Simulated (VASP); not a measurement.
# KLuS2 (R-3m) in VASP: a series of runs

KLuS2 is run at these levels: LDA; tasks: electric field gradients.

All numbers are computed with VASP 6.6.1; they aren't measurements. Logs are shortened: lines on timing, memory, paths and dates and some standing lists are left out, and cuts for length are marked.

## Step 1: The cell of the first run

Symmetry: R-3m, No. 166, trigonal system. The conventional cell has a = 3.988 Å, b = 3.988 Å, c = 21.871 Å, α = 90.00°, β = 90.00°, γ = 120.00°. K (site symmetry -3m) has 6 S at 3.17 Å and 6 K at 3.99 Å and 6 Lu at 4.31 Å within 4.4 Å. Within 3.6 Å of Lu (site symmetry -3m) lie 6 S at 2.73 Å. S (site symmetry 3m) has 3 Lu at 2.73 Å and 3 K at 3.17 Å and 3 S at 3.73 Å within 3.8 Å.

## Step 2: Electric field gradients, LDA (equal xx and yy strain of +1 %)

Input file INCAR:

```
  PREC = Accurate
  ENCUT = 520
  EDIFF = 1E-8
  ISMEAR = -1
  SIGMA = 0.01
  LREAL = F
  LASPH = T
  NELM = 60
  ALGO = Normal
  ISIF = 2
  LWAVE = F
  LCHARG = F
  GGA = CA
  LEFG = T
  NBANDS = 31
```

Input file KPOINTS:

```
Automatic mesh
0
Gamma
  7 7 7
```

Input file POSCAR:

```
KLuS2
1.0
    1.9942462422      1.1513786048      7.2903300000
   -1.9942462422      1.1513786048      7.2903300000
    0.0000000000     -2.3027572094      7.2903300000
K Lu S
1 1 2
Direct
    0.0000000000      0.0000000000      0.0000000000
    0.5000000000      0.5000000000      0.5000000000
    0.2336900000      0.2336900000      0.2336900000
    0.7663100000      0.7663100000      0.7663100000
```

Potentials or basis: VASP PAW PBE potentials, release 64 (K_sv, Lu, S).

Started as:

```bash
$ cat potpaw_PBE.64/K_sv/POTCAR potpaw_PBE.64/Lu/POTCAR potpaw_PBE.64/S/POTCAR > POTCAR
$ mpirun -np 1 vasp_std > vasp.out
```

OUTCAR:

```text
PREC = Accurate
   ENCUT = 520
   EDIFF = 1E-8
   ISMEAR = -1
   LREAL = F
   LASPH = T
   NELM = 60
   ISIF = 2
   GGA = CA

 ion  position               nearest neighbor table
   1  0.000  0.000  0.000-   4 3.17   3 3.17   4 3.17   4 3.17   3 3.17   3 3.17
   2  0.500  0.500  0.500-   3 2.73   4 2.73   3 2.73   3 2.73   4 2.73   4 2.73
   3  0.234  0.234  0.234-   2 2.73   2 2.73   2 2.73   1 3.17   1 3.17   1 3.17
   4  0.766  0.766  0.766-   2 2.73   2 2.73   2 2.73   1 3.17   1 3.17   1 3.17

  LATTYP: Found a trigonal (rhomboedric) cell.
 ALAT       =     7.6453647575
 COS(alpha) =     0.8639209904

  Lattice vectors:

 A1 = (   1.9942462422,   1.1513786048,   7.2903300000)
 A2 = (  -1.9942462422,   1.1513786048,   7.2903300000)
 A3 = (   0.0000000000,  -2.3027572094,   7.2903300000)

Analysis of symmetry for initial positions (statically):
=====================================================================
 Subroutine PRICEL returns:
 Original cell was already a primitive cell.

 Routine SETGRP: Setting up the symmetry group for a
 trigonal (rhombohedral) supercell.

 Subroutine GETGRP returns: Found 12 space group operations
 (whereof 12 operations were pure point group operations)
 out of a pool of 12 trial point group operations.

The static configuration has the point symmetry D_3d.

Analysis of symmetry for dynamics (positions and initial velocities):
=====================================================================
 Subroutine PRICEL returns:
 Original cell was already a primitive cell.

 Routine SETGRP: Setting up the symmetry group for a
 trigonal (rhombohedral) supercell.

 Subroutine GETGRP returns: Found 12 space group operations
 (whereof 12 operations were pure point group operations)
 out of a pool of 12 trial point group operations.

The dynamic configuration has the point symmetry D_3d.

 Subroutine INISYM returns: Found 12 space group operations
 (whereof 12 operations are pure point group operations),
 and found     1 'primitive' translations

----------------------------------------------------------------------------------------
[... 140 lines left out ...]
  ---------------------------------------------------
  free energy    TOTEN  =       -23.38038893 eV

  energy without entropy =      -23.38038893  energy(sigma->0) =      -23.38038893

 E-fermi :   1.5677     XC(G=0):  -9.6599

 val. band max:        1.3763554297   @ k =   0.0000   0.0000   0.0000
 cond. band min:       3.5469984369   @ k =  -0.4286  -0.4286   0.1429
 fundamental gap:      2.1706430072
 Fermi energy:         1.5676893478

 k-point     1 :       0.0000    0.0000    0.0000
  band No.  band energies     occupation
      1     -53.4515      2.00000
      2     -27.3018      2.00000
      3     -24.3660      2.00000
      4     -24.2627      2.00000
      5     -24.2627      2.00000
      6     -11.2600      2.00000
[... 805 lines left out ...]
     30       7.7596      0.00000
     31       8.3602      0.00000

 [... further k-points ...]

------------------------ aborting loop because EDIFF is reached ----------------------------------------

  FORCE on cell =-STRESS in cart. coord.  units (eV):
  Direction    XX          YY          ZZ          XY          YZ          ZX
  --------------------------------------------------------------------------------------
  -------------------------------------------------------------------------------------
  Total       -2.9768800     -2.9768800     -2.5778144     -0.0000000     -0.0000000     -0.0000000
  in kB      -47.4871964    -47.4871964    -41.1213016     -0.0000000     -0.0000000     -0.0000000
  external PRESSURE =     -45.3652315 kB  Pullay stress =       0.0000000 kB

 VOLUME and BASIS-vectors are now :
 -----------------------------------------------------------------------------
  energy-cutoff  :      520.00
  volume of cell :      100.44
      direct lattice vectors                 reciprocal lattice vectors
     1.994246242  1.151378605  7.290330000     0.250721295  0.144754007  0.045722667
    -1.994246242  1.151378605  7.290330000    -0.250721295  0.144754007  0.045722667
     0.000000000 -2.302757209  7.290330000     0.000000000 -0.289508014  0.045722667

 POSITION                                       TOTAL-FORCE (eV/Angst)
 -----------------------------------------------------------------------------------
      0.00000      0.00000      0.00000         0.000000      0.000000      0.000000
      0.00000      0.00000     10.93549         0.000000      0.000000      0.000000
      0.00000      0.00000      5.11103         0.000000     -0.000000     -0.338251
      0.00000      0.00000     16.75996         0.000000      0.000000      0.338251
 -----------------------------------------------------------------------------------
    total drift:                                0.000000      0.000000     -0.000000

  FREE ENERGIE OF THE ION-ELECTRON SYSTEM (eV)
  ---------------------------------------------------
  free  energy   TOTEN  =       -23.3803889277 eV

  energy  without entropy=      -23.3803889276  energy(sigma->0) =      -23.38038893

 Electric field gradients (V/A^2)
---------------------------------------------------------------------
 ion       V_xx      V_yy      V_zz      V_xy      V_xz      V_yz
---------------------------------------------------------------------
   1       9.018     9.018   -18.037     0.000    -0.000    -0.000
   2     -16.480   -16.480    32.961    -0.000     0.000    -0.000
   3       1.835     1.835    -3.669     0.000     0.000    -0.000
   4       1.835     1.835    -3.669     0.000    -0.000    -0.000
---------------------------------------------------------------------

 Electric field gradients after diagonalization (V/A^2)
 (convention: |V_zz| > |V_xx| > |V_yy|)
----------------------------------------------------------------------
 ion       V_xx      V_yy      V_zz     asymmetry (V_yy - V_xx)/ V_zz
----------------------------------------------------------------------
   1       9.018     9.018   -18.037       0.000
   2     -16.480   -16.480    32.961       0.000
   3       1.835     1.835    -3.669       0.000
   4       1.835     1.835    -3.669       0.000
----------------------------------------------------------------------

           NMR quadrupolar parameters

 Cq : quadrupolar parameter    Cq=e*Q*V_zz/h
 eta: asymmetry parameters     (V_yy - V_xx)/ V_zz
 Q  : nuclear electric quadrupole moment in mb (millibarn)
----------------------------------------------------------------------
 ion       Cq(MHz)       eta       Q (mb)
----------------------------------------------------------------------
   1      -0.044       0.000       1.000
   2       0.080       0.000       1.000
   3      -0.009       0.000       1.000
   4      -0.009       0.000       1.000
----------------------------------------------------------------------
```

stdout:

```text
POSCAR found type information on POSCAR K LuS
 POSCAR found :  3 types and       4 ions
 scaLAPACK will be used
 -----------------------------------------------------------------------------
|                                                                             |
|                                                                             |
|     You enforced a specific xc type in the INCAR file but a different       |
|     I HOPE YOU KNOW WHAT YOU ARE DOING!                                     |
|                                                                             |
 -----------------------------------------------------------------------------

 LDA part: xc-table for (Slater(with rela. corr.)+CA(PZ))
 , standard interpolation
 POSCAR, INCAR and KPOINTS ok, starting setup
 FFT: planning ... GRIDC
 FFT: planning ... GRID_SOFT
 FFT: planning ... GRID
 WAVECAR not read
 entering main loop
ion   1

ion   2

ion   3

ion   4
```

Wall time 6.7 min (1 thread of AMD EPYC 9R45 (Zen 5), shared host); peak memory 0.42 GiB.

Results:

- Free energy: -23.3804 eV
- Pressure: -4.5 GPa
- Largest force: 0.338 eV/Å
- Band gap on the k mesh: 2.17 eV (least direct gap 2.98 eV)
- Largest electric field gradient by atom: K -18.0; Lu +33.0; S -3.7 V/Å²

Forces on the atoms (eV/Å):
```
K    0.000  0.000  0.000
Lu   0.000  0.000  0.000
S    0.000  0.000 -0.338
S    0.000  0.000  0.338
```

Electric field gradients, principal values (V/Å²):
| atom | least | middle | greatest (by size) |
| --- | --- | --- | --- |
| 1 K | 9.018 | 9.018 | -18.037 |
| 2 Lu | -16.480 | -16.480 | 32.961 |
| 3 S | 1.835 | 1.835 | -3.669 |
| 4 S | 1.835 | 1.835 | -3.669 |

Caveat: the cell differs from its parent crystal (equal xx and yy strain of +1 %); the cell stands under tension; without QUAD_EFG the Cq values of the log hold for a quadrupole moment of 1 mb, not for the nuclei; the PAW data sets were made with another functional, which shifts forces and pressure a little; spin-orbit coupling is left out, which moves the levels of the heavy elements. A k mesh can miss the band edges.

[end of part 1 of 2]
